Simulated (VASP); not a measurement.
# Al36CN35 (a cell with a defect) in VASP: electric field gradients with PBE0

Aim: the electric field gradients of Al36CN35 (a cell with a defect) with PBE0.

Program: VASP 6.6.1. These are calculated values, not measurements. Logs are shortened: lines on timing, memory, paths and dates and some standing lists are left out, and cuts for length are marked.

## (1) The cell of the first run

The cell holds a defect, 72 atoms: a = 9.391 Å, b = 9.391 Å, c = 10.036 Å, α = 90.00°, β = 90.00°, γ = 120.00°.

## (2) Electric field gradients, PBE0, collinear spin

File POSCAR:

```
Al36CN35
1.0
    9.3907068000      0.0000000000      0.0000000000
   -4.6953534000      8.1325906500      0.0000000000
    0.0000000000      0.0000000000     10.0360139200
Al N C
36 35 1
Direct
    0.1108724020      0.2221046560      0.0002039780
    0.2214208650      0.1104641910      0.2503642130
    0.1116242230      0.2224747380      0.4994931650
    0.2214234130      0.1107495110      0.7500592530
    0.1112321210      0.5558005980     -0.0000716280
    0.2214076800      0.4442941830      0.2503538150
    0.1112483290      0.5558270140      0.5002551490
    0.2214214190      0.4439903620      0.7500445450
    0.1112291000      0.8887709000     -0.0000621200
    0.2222193120      0.7777806880      0.2500445750
    0.1112472770      0.8887527230      0.5002567180
    0.2222217650      0.7777782350      0.7502087100
    0.4443940920      0.2221275540     -0.0015615660
    0.5557081680      0.1104687480      0.2503631940
    0.4407099610      0.2147418940      0.4992276970
    0.5560063160      0.1107509010      0.7500589340
    0.4443902450      0.5556097550     -0.0015701940
    0.5555338630      0.4444661370      0.2450769340
    0.4407062250      0.5592937750      0.4991733700
    0.5555647540      0.4444352460      0.7467701650
    0.4441994020      0.8887678790     -0.0000716280
    0.5557058170      0.7785923200      0.2503538150
    0.4441729860      0.8887516710      0.5002551490
    0.5560096380      0.7785785810      0.7500445450
    0.7778987410      0.2221012590      0.0002100410
    0.8888885240      0.1111114760      0.2506687050
    0.7775229530      0.2224770470      0.4994962930
    0.8888921540      0.1111078460      0.7494654480
    0.7778724460      0.5556059080     -0.0015615660
    0.8895312520      0.4442918320      0.2503631940
    0.7852581060      0.5592900390      0.4992276970
    0.8892490990      0.4439936840      0.7500589340
    0.7778953440      0.8891275980      0.0002039780
    0.8895358090      0.7785791350      0.2503642130
    0.7775252620      0.8883757770      0.4994931650
    0.8892504890      0.7785765870      0.7500592530
    0.1110688350      0.2222132780      0.1908423090
    0.2192740910      0.1079015190      0.4403649970
    0.1111438590      0.2222411800      0.6905942640
    0.2219473770      0.1110538070      0.9408152570
    0.1112383420      0.5558496200      0.1901107260
    0.2192645260      0.4446761550      0.4403537520
    0.1111896540      0.5557205870      0.6911369670
    0.2219450380      0.4442118200      0.9407990690
    0.1112436180      0.8887563820      0.1901235500
    0.2222298940      0.7777701060      0.4409272980
    0.1111856640      0.8888143360      0.6911365610
    0.2222252580      0.7777747420      0.9406301700
    0.4441143010      0.2215843150      0.1902387120
    0.5553227060      0.1079029290      0.4403626530
    0.4435648990      0.2204666940      0.6917850050
    0.5557929800      0.1110524540      0.9408127960
    0.4440908290      0.5559091710      0.1902204790
    0.4435714550      0.5564285450      0.6917398600
    0.5555588100      0.4444411900      0.9395450570
    0.4441503800      0.8887616580      0.1901107260
    0.5553238450      0.7807354740      0.4403537520
    0.4442794130      0.8888103460      0.6911369670
    0.5557881800      0.7780549620      0.9407990690
    0.7777885800      0.2222114200      0.1908470290
    0.8888967530      0.1111032470      0.4410018560
    0.7777573550      0.2222426450      0.6905975250
    0.8888952830      0.1111047170      0.9405162560
    0.7784156850      0.5558856990      0.1902387120
    0.8920970710      0.4446772940      0.4403626530
    0.7795333060      0.5564351010      0.6917850050
    0.8889475460      0.4442070200      0.9408127960
    0.7777867220      0.8889311650      0.1908423090
    0.8920984810      0.7807259090      0.4403649970
    0.7777588200      0.8888561410      0.6905942640
    0.8889461930      0.7780526230      0.9408152570
    0.5555746960      0.4444253040      0.4488894350
```

File INCAR.step1:

```
SYSTEM = Al36CN35
ALGO = Normal
EDIFF = 1E-5
ENCUT = 520
GGA = PE
ISIF = 2
ISMEAR = -1
ISPIN = 2
LASPH = .TRUE.
LCHARG = .FALSE.
LORBIT = 11
LREAL = Auto
LUSENCCL = .FALSE.
LWAVE = .TRUE.
MAGMOM = 0 0 0 0 0 0 0 0 0 0 0 0 0 0 0 0 0 0.03 0 0 0 0 0 0 0 0 0 0 0 0 0 0 0 0 0 0 0 0 0 0 0 0 0 0 0 0 0 0 0.03 0 0.04 0 0.03 0.04 0 0 0 0 0 0 0 0 0 0.03 0 0.04 0 0 0 0 0 0.41
NBANDS = 190
NELM = 150
NUPDOWN = 1.0
PREC = Accurate
SIGMA = 0.01
```

File INCAR.step2:

```
SYSTEM = Al36CN35
AEXX = 0.25
ALGO = Normal
EDIFF = 1E-8
ENCUT = 520
GGA = PE
ISIF = 2
ISMEAR = -1
ISPIN = 2
ISTART = 1
LASPH = .TRUE.
LCHARG = .FALSE.
LEFG = .TRUE.
LHFCALC = .TRUE.
LORBIT = 11
LREAL = Auto
LUSENCCL = .FALSE.
LWAVE = .FALSE.
MAGMOM = 0 0 0 0 0 0 0 0 0 0 0 0 0 0 0 0 0 0.03 0 0 0 0 0 0 0 0 0 0 0 0 0 0 0 0 0 0 0 0 0 0 0 0 0 0 0 0 0 0 0.03 0 0.04 0 0.03 0.04 0 0 0 0 0 0 0 0 0 0.03 0 0.04 0 0 0 0 0 0.41
NBANDS = 190
NELM = 150
NUPDOWN = 1.0
PREC = Accurate
PRECFOCK = Fast
SIGMA = 0.01
```

File KPOINTS:

```
k-points
0
G
  1 1 1
  0 0 0
```

Potentials or basis: VASP PAW PBE potentials, release 64 (Al, N, C).

Run with:

```bash
$ cat potpaw_PBE.64/Al/POTCAR potpaw_PBE.64/N/POTCAR potpaw_PBE.64/C/POTCAR > POTCAR
$ cp INCAR.step1 INCAR
$ mpirun -np 1 vasp_std > vasp.out
$ cp INCAR.step2 INCAR
$ mpirun -np 1 vasp_std > vasp.out
```

OUTCAR:

```text
SYSTEM = Al36CN35
   AEXX = 0.25
   EDIFF = 1E-8
   ENCUT = 520
   GGA = PE
   ISIF = 2
   ISMEAR = -1
   ISPIN = 2
   ISTART = 1
   LASPH = .TRUE.
   LHFCALC = .TRUE.
   LORBIT = 11
   LREAL = Auto
   NELM = 150
   NUPDOWN = 1.0
   PREC = Accurate
   PRECFOCK = Fast

 ion  position               nearest neighbor table
   1  0.111  0.222  0.000-  63 1.90  44 1.90  40 1.90  37 1.91   4 3.09   8 3.09   6 3.09   2 3.09
                            26 3.09  28 3.10  25 3.13  33 3.13   9 3.13  13 3.13   5 3.13  17 3.13
   2  0.221  0.110  0.250-  45 1.90  37 1.90  38 1.91  49 1.91  15 3.07   3 3.08  11 3.09   9 3.09
                             1 3.09  13 3.11  34 3.12  26 3.13  10 3.13   6 3.13  18 3.14  14 3.14
   3  0.112  0.222  0.499-  42 1.90  38 1.90  61 1.90  39 1.92   2 3.08   6 3.08  26 3.09   8 3.09
                             4 3.09  28 3.09  19 3.13  15 3.13  11 3.13   7 3.13  35 3.14  27 3.14
   4  0.221  0.111  0.750-  51 1.90  47 1.90  39 1.90  40 1.91  13 3.08  15 3.09  11 3.09   9 3.09
                             1 3.09   3 3.09  36 3.12  28 3.12   8 3.13  12 3.13  20 3.14  16 3.14
   5  0.111  0.556  1.000-  48 1.90  67 1.90  44 1.90  41 1.91  12 3.09  32 3.09   8 3.09  10 3.09
                             6 3.09  30 3.09  21 3.13   9 3.13  17 3.13  29 3.13   1 3.13  25 3.13
   6  0.221  0.444  0.250-  41 1.90  37 1.90  42 1.91  53 1.91  19 3.07   3 3.08   7 3.09   5 3.09
                             1 3.09  17 3.11  30 3.12  26 3.13  10 3.13   2 3.13  18 3.14  22 3.14
   7  0.111  0.556  0.500-  65 1.88  42 1.88  46 1.90  43 1.92  31 3.08  19 3.08   6 3.09  30 3.09
                             8 3.09  32 3.09  12 3.09  10 3.09  23 3.13  11 3.13  27 3.13   3 3.13
   8  0.221  0.444  0.750-  54 1.90  43 1.90  39 1.90  44 1.91  17 3.08  19 3.09   7 3.09   5 3.09
                             1 3.09   3 3.09  32 3.12  28 3.12   4 3.13  12 3.13  20 3.14  24 3.14
   9  0.111  0.889  1.000-  48 1.90  71 1.90  40 1.90  45 1.91  12 3.09  36 3.09   4 3.09  10 3.09
[... 89 lines left out ...]
  71  0.889  0.778  0.941-  29 1.90  33 1.90   9 1.90  36 1.91
  72  0.556  0.444  0.449-  31 1.94  15 1.94  19 1.94  18 2.05

  LATTYP: Found a hexagonal cell.
 ALAT       =     9.3907068000
 C/A-ratio  =     1.0687176305

  Lattice vectors:

 A1 = (   9.3907068000,   0.0000000000,   0.0000000000)
 A2 = (  -4.6953534000,   8.1325906500,   0.0000000000)
 A3 = (   0.0000000000,   0.0000000000,  10.0360139200)

Analysis of symmetry for initial positions (statically):
=====================================================================
 Subroutine PRICEL returns:
 Original cell was already a primitive cell.

 Routine SETGRP: Setting up the symmetry group for a
 hexagonal supercell.

 Subroutine GETGRP returns: Found  2 space group operations
 (whereof  2 operations were pure point group operations)
 out of a pool of 24 trial point group operations.

The static configuration has the point symmetry C_1h.

Analysis of symmetry for dynamics (positions and initial velocities):
=====================================================================
 Subroutine PRICEL returns:
 Original cell was already a primitive cell.

 Routine SETGRP: Setting up the symmetry group for a
 hexagonal supercell.

 Subroutine GETGRP returns: Found  2 space group operations
 (whereof  2 operations were pure point group operations)
 out of a pool of 24 trial point group operations.

The dynamic configuration has the point symmetry C_1h.

Analysis of structural, dynamic, and magnetic symmetry:
=====================================================================
 Subroutine PRICEL returns:
 Original cell was already a primitive cell.

[... 609 lines left out ...]

  FORCE on cell =-STRESS in cart. coord.  units (eV):
  Direction    XX          YY          ZZ          XY          YZ          ZX
  --------------------------------------------------------------------------------------
  -------------------------------------------------------------------------------------
  Total      -16.3640314    -16.3076166    -30.3048556      0.0488567     -0.0186462      0.0323187
  in kB      -34.2067993    -34.0888717    -63.3482107      0.1021283     -0.0389773      0.0675578
  external PRESSURE =     -43.8812939 kB  Pullay stress =       0.0000000 kB

 VOLUME and BASIS-vectors are now :
 -----------------------------------------------------------------------------
  energy-cutoff  :      520.00
  volume of cell :      766.46
      direct lattice vectors                 reciprocal lattice vectors
     9.390706800  0.000000000  0.000000000     0.106488257  0.061481024 -0.000000000
    -4.695353400  8.132590650  0.000000000     0.000000000  0.122962048  0.000000000
     0.000000000  0.000000000 10.036013920     0.000000000 -0.000000000  0.099641153

 POSITION                                       TOTAL-FORCE (eV/Angst)
 -----------------------------------------------------------------------------------
     -0.00169      1.80629      0.00205        -0.000261      0.000469     -0.074110
      1.56063      0.89836      2.51266        -0.008825     -0.017060     -0.092957
      0.00363      1.80930      5.01292        -0.031844     -0.019298     -0.046072
      1.55931      0.90068      7.52761         0.023020      0.002114     -0.059399
     -1.56513      4.52010     10.03530         0.001073     -0.009556     -0.065770
     -0.00694      3.61326      2.51255        -0.019617      0.003829     -0.092296
[... 64 lines left out ...]
      4.69460      6.32758      9.44204         0.003506     -0.030005      0.078371
      3.13051      3.61433      4.50506         0.002290     -0.001322      0.210637
 -----------------------------------------------------------------------------------
    total drift:                               -0.018276      0.010552      0.112303

  FREE ENERGIE OF THE ION-ELECTRON SYSTEM (eV)
  ---------------------------------------------------
  free  energy   TOTEN  =      -655.0446340781 eV

  energy  without entropy=     -655.0446340781  energy(sigma->0) =     -655.04463408

 Electric field gradients (V/A^2)
---------------------------------------------------------------------
 ion       V_xx      V_yy      V_zz      V_xy      V_xz      V_yz
---------------------------------------------------------------------
   1      -3.023    -2.991     6.014    -0.048    -0.166    -0.089
   2      -1.422    -2.844     4.265     1.161    -0.232     0.157
   3      -2.753    -4.317     7.070     1.334    -0.263    -0.143
   4      -3.609    -3.355     6.964     0.437    -0.593    -0.287
   5      -2.270    -3.039     5.309    -0.021    -0.004     0.089
   6      -1.453    -2.818     4.270     1.176     0.027    -0.279
[... 64 lines left out ...]
  71      -2.479    -2.692     5.171    -0.020    -0.049    -0.229
  72     -34.135   -34.149    68.284    -0.012    -0.495     0.286
---------------------------------------------------------------------

 Electric field gradients after diagonalization (V/A^2)
 (convention: |V_zz| > |V_xx| > |V_yy|)
----------------------------------------------------------------------
 ion       V_xx      V_yy      V_zz     asymmetry (V_yy - V_xx)/ V_zz
----------------------------------------------------------------------
   1      -3.062    -2.956     6.018       0.018
   2      -3.502    -0.775     4.277       0.638
   3      -5.081    -1.998     7.079       0.436
   4      -3.946    -3.061     7.006       0.126
   5      -3.040    -2.269     5.310       0.145
   6      -3.503    -0.778     4.281       0.637
[... 64 lines left out ...]
  71      -2.700    -2.477     5.178       0.043
  72     -34.156   -34.131    68.288       0.000
----------------------------------------------------------------------

           NMR quadrupolar parameters

 Cq : quadrupolar parameter    Cq=e*Q*V_zz/h
 eta: asymmetry parameters     (V_yy - V_xx)/ V_zz
 Q  : nuclear electric quadrupole moment in mb (millibarn)
----------------------------------------------------------------------
 ion       Cq(MHz)       eta       Q (mb)
----------------------------------------------------------------------
   1       0.015       0.018       1.000
   2       0.010       0.638       1.000
   3       0.017       0.436       1.000
   4       0.017       0.126       1.000
   5       0.013       0.145       1.000
   6       0.010       0.637       1.000
[... 64 lines left out ...]
  71       0.013       0.043       1.000
  72       0.165       0.000       1.000
----------------------------------------------------------------------

 total charge

# of ion       s       p       d       tot
------------------------------------------
    1        0.413   0.447   0.000   0.860
    2        0.413   0.446   0.000   0.859
    3        0.412   0.444   0.000   0.856
    4        0.414   0.448   0.000   0.862
    5        0.413   0.448   0.000   0.861
    6        0.413   0.446   0.000   0.859
[... 64 lines left out ...]
   71        1.216   2.648   0.000   3.865
   72        0.869   1.615   0.000   2.484
--------------------------------------------------
tot         58.372 110.447   0.000 168.820

 magnetization (x)

# of ion       s       p       d       tot
------------------------------------------
    1        0.000  -0.000   0.000  -0.000
    2       -0.000  -0.000   0.000  -0.000
    3        0.000   0.000   0.000   0.000
    4       -0.000   0.001   0.000   0.000
    5        0.000   0.000   0.000   0.000
    6       -0.000  -0.000   0.000  -0.000
[... 64 lines left out ...]
   71        0.000   0.004   0.000   0.004
   72        0.013   0.297   0.000   0.310
--------------------------------------------------
tot          0.027   0.537   0.000   0.564
```

Wall time 19 min (1 × NVIDIA H100 80GB with 1 thread of AMD EPYC 7R13 (Zen 3), shared host); peak memory 1.9 GiB.

Results:

```
Free energy                                           : -655.0446 eV
Pressure                                              : -4.4 GPa
Largest force                                         : 0.452 eV/Å
Net moment                                            : 1.00 μB per cell
Site moments                                          : Al -0.00, +0.00, +0.05 (each value once); N +0.00, -0.00, +0.03 (each value once); C +0.31 μB
Largest electric field gradient by atom               : Al +6.0, +4.3, +7.1, +7.0, +5.3, +8.9, +6.1, +6.2, +10.0, +16.7, +9.9, +33.1, +16.6, +11.9, +4.7 (each value once); N +4.5, -9.9, +4.6, +5.2, +3.6, +4.3, +5.9, +8.8, +7.7, +8.7, +7.8, +6.2, +5.3, +4.8 (each value once); C +68.3 V/Å²
Valence electrons inside the program's atomic spheres : Al 0.86, 0.87, 0.89, 0.85 (each value once); N 3.86, 3.88, 3.87 (each value once); C 2.48
```

Forces on the atoms (eV/Å):
```
Al   0.000  0.000 -0.074
Al  -0.009 -0.017 -0.093
Al  -0.032 -0.019 -0.046
Al   0.023  0.002 -0.059
Al   0.001 -0.010 -0.066
Al  -0.020  0.004 -0.092
Al   0.001 -0.014 -0.057
Al   0.011  0.023 -0.059
Al  -0.001  0.001 -0.067
Al   0.001 -0.001 -0.081
Al  -0.005  0.003 -0.056
Al   0.001 -0.001 -0.059
Al   0.002 -0.020 -0.081
Al   0.005 -0.015 -0.094
Al   0.002 -0.197  0.014
Al  -0.028  0.003 -0.059
Al  -0.015  0.009 -0.077
Al  -0.009  0.005 -0.452
Al  -0.170  0.098  0.008
Al  -0.001  0.000  0.028
Al   0.009  0.004 -0.066
Al  -0.013  0.015 -0.092
Al   0.012  0.006 -0.057
Al  -0.014 -0.021 -0.059
Al  -0.001  0.000 -0.076
Al  -0.002  0.001 -0.069
Al   0.034 -0.020 -0.046
Al  -0.003  0.002 -0.058
Al   0.018  0.008 -0.081
Al   0.016  0.003 -0.094
Al   0.172  0.096  0.014
Al  -0.017  0.023 -0.059
Al  -0.001  0.000 -0.074
Al   0.010  0.016 -0.093
Al   0.001  0.037 -0.046
Al   0.010 -0.021 -0.059
N    0.003 -0.001  0.080
N    0.037  0.019  0.058
N    0.002 -0.001  0.051
N    0.028  0.012  0.078
N    0.001 -0.007  0.081
N    0.034  0.025  0.059
N    0.002 -0.014  0.052
N    0.024  0.020  0.078
N   -0.003  0.002  0.080
N   -0.001  0.001  0.067
N   -0.010  0.006  0.052
N   -0.001  0.001  0.065
N    0.001  0.087  0.129
N   -0.040  0.019  0.058
N    0.000  0.035 -0.004
N   -0.031  0.012  0.078
N    0.078 -0.045  0.125
N    0.036 -0.021 -0.006
N   -0.001  0.001  0.087
N    0.006  0.002  0.081
N   -0.005 -0.042  0.059
N    0.013  0.005  0.052
N   -0.005 -0.031  0.078
N    0.000  0.000  0.080
N   -0.001  0.000  0.057
N    0.002 -0.001  0.051
N   -0.001  0.001  0.072
N   -0.075 -0.044  0.129
N   -0.036  0.025  0.058
N   -0.030 -0.018 -0.004
N   -0.026  0.020  0.078
N    0.002 -0.002  0.080
N    0.002 -0.042  0.058
N    0.002 -0.001  0.051
N    0.004 -0.030  0.078
C    0.002 -0.001  0.211
```

Electric field gradients, principal values (V/Å²):
| atom | least | middle | greatest (by size) |
| --- | --- | --- | --- |
| 1 Al | -2.956 | -3.062 | 6.018 |
| 2 Al | -0.775 | -3.502 | 4.277 |
| 3 Al | -1.998 | -5.081 | 7.079 |
| 4 Al | -3.061 | -3.946 | 7.006 |
| 5 Al | -2.269 | -3.040 | 5.310 |
| 6 Al | -0.778 | -3.503 | 4.281 |
| 7 Al | -3.295 | -5.578 | 8.873 |
| 8 Al | -3.004 | -3.987 | 6.991 |
| 9 Al | -2.305 | -3.008 | 5.313 |
| 10 Al | -3.039 | -3.075 | 6.114 |
| 11 Al | -3.265 | -5.617 | 8.882 |
| 12 Al | -3.083 | -3.108 | 6.192 |
| 13 Al | -4.597 | -5.360 | 9.958 |
| 14 Al | -0.747 | -3.527 | 4.274 |
| 15 Al | -0.096 | -16.567 | 16.663 |
| 16 Al | -3.024 | -3.978 | 7.002 |
| 17 Al | -4.550 | -5.375 | 9.925 |
| 18 Al | -16.529 | -16.545 | 33.074 |
| 19 Al | -0.249 | -16.368 | 16.617 |
| 20 Al | -5.892 | -5.976 | 11.868 |
| 21 Al | -2.269 | -3.040 | 5.310 |
| 22 Al | -0.778 | -3.503 | 4.281 |
| 23 Al | -3.295 | -5.578 | 8.873 |
| 24 Al | -3.004 | -3.987 | 6.991 |
| 25 Al | -2.985 | -3.028 | 6.013 |
| 26 Al | -2.314 | -2.351 | 4.665 |
| 27 Al | -1.961 | -5.115 | 7.076 |
| 28 Al | -3.546 | -3.577 | 7.123 |
| 29 Al | -4.597 | -5.360 | 9.958 |
| 30 Al | -0.747 | -3.527 | 4.274 |
| 31 Al | -0.096 | -16.567 | 16.663 |
| 32 Al | -3.024 | -3.978 | 7.002 |
| 33 Al | -2.956 | -3.062 | 6.018 |
| 34 Al | -0.775 | -3.502 | 4.277 |
| 35 Al | -1.998 | -5.081 | 7.079 |
| 36 Al | -3.061 | -3.946 | 7.006 |
| 37 N | -2.169 | -2.284 | 4.453 |
| 38 N | 2.298 | 7.649 | -9.947 |
| 39 N | -2.224 | -2.413 | 4.636 |
| 40 N | -2.477 | -2.700 | 5.178 |
| 41 N | -1.668 | -1.888 | 3.556 |
| 42 N | 2.288 | 7.643 | -9.931 |
| 43 N | -1.669 | -2.676 | 4.344 |
| 44 N | -2.480 | -2.702 | 5.181 |
| 45 N | -1.666 | -1.887 | 3.553 |
| 46 N | -2.933 | -2.953 | 5.886 |
| 47 N | -1.660 | -2.688 | 4.348 |
| 48 N | -1.796 | -1.816 | 3.612 |
| 49 N | -2.995 | -5.800 | 8.795 |
| 50 N | 2.288 | 7.651 | -9.939 |
| 51 N | -2.843 | -4.835 | 7.678 |
| 52 N | -2.489 | -2.685 | 5.174 |
| 53 N | -2.956 | -5.752 | 8.708 |
| 54 N | -2.858 | -4.922 | 7.780 |
| 55 N | -3.096 | -3.117 | 6.213 |
| 56 N | -1.668 | -1.888 | 3.556 |
| 57 N | 2.288 | 7.643 | -9.931 |
| 58 N | -1.669 | -2.676 | 4.344 |
| 59 N | -2.480 | -2.702 | 5.181 |
| 60 N | -2.151 | -2.300 | 4.451 |
| 61 N | -2.647 | -2.661 | 5.308 |
| 62 N | -2.232 | -2.406 | 4.638 |
| 63 N | -2.386 | -2.394 | 4.780 |
| 64 N | -2.995 | -5.800 | 8.795 |
| 65 N | 2.288 | 7.651 | -9.939 |
| 66 N | -2.843 | -4.835 | 7.678 |
| 67 N | -2.489 | -2.685 | 5.174 |
| 68 N | -2.169 | -2.284 | 4.453 |
| 69 N | 2.298 | 7.649 | -9.947 |
| 70 N | -2.224 | -2.413 | 4.636 |
| 71 N | -2.477 | -2.700 | 5.178 |
| 72 C | -34.131 | -34.156 | 68.288 |

Caveat: the k points lie up to 0.77 Å⁻¹ apart; without QUAD_EFG the Cq values of the log hold for a quadrupole moment of 1 mb, not for the nuclei; the PAW data sets were made with another functional, which shifts forces and pressure a little; the total moment is fixed, so each spin has its own Fermi level and the state may be an excited one.
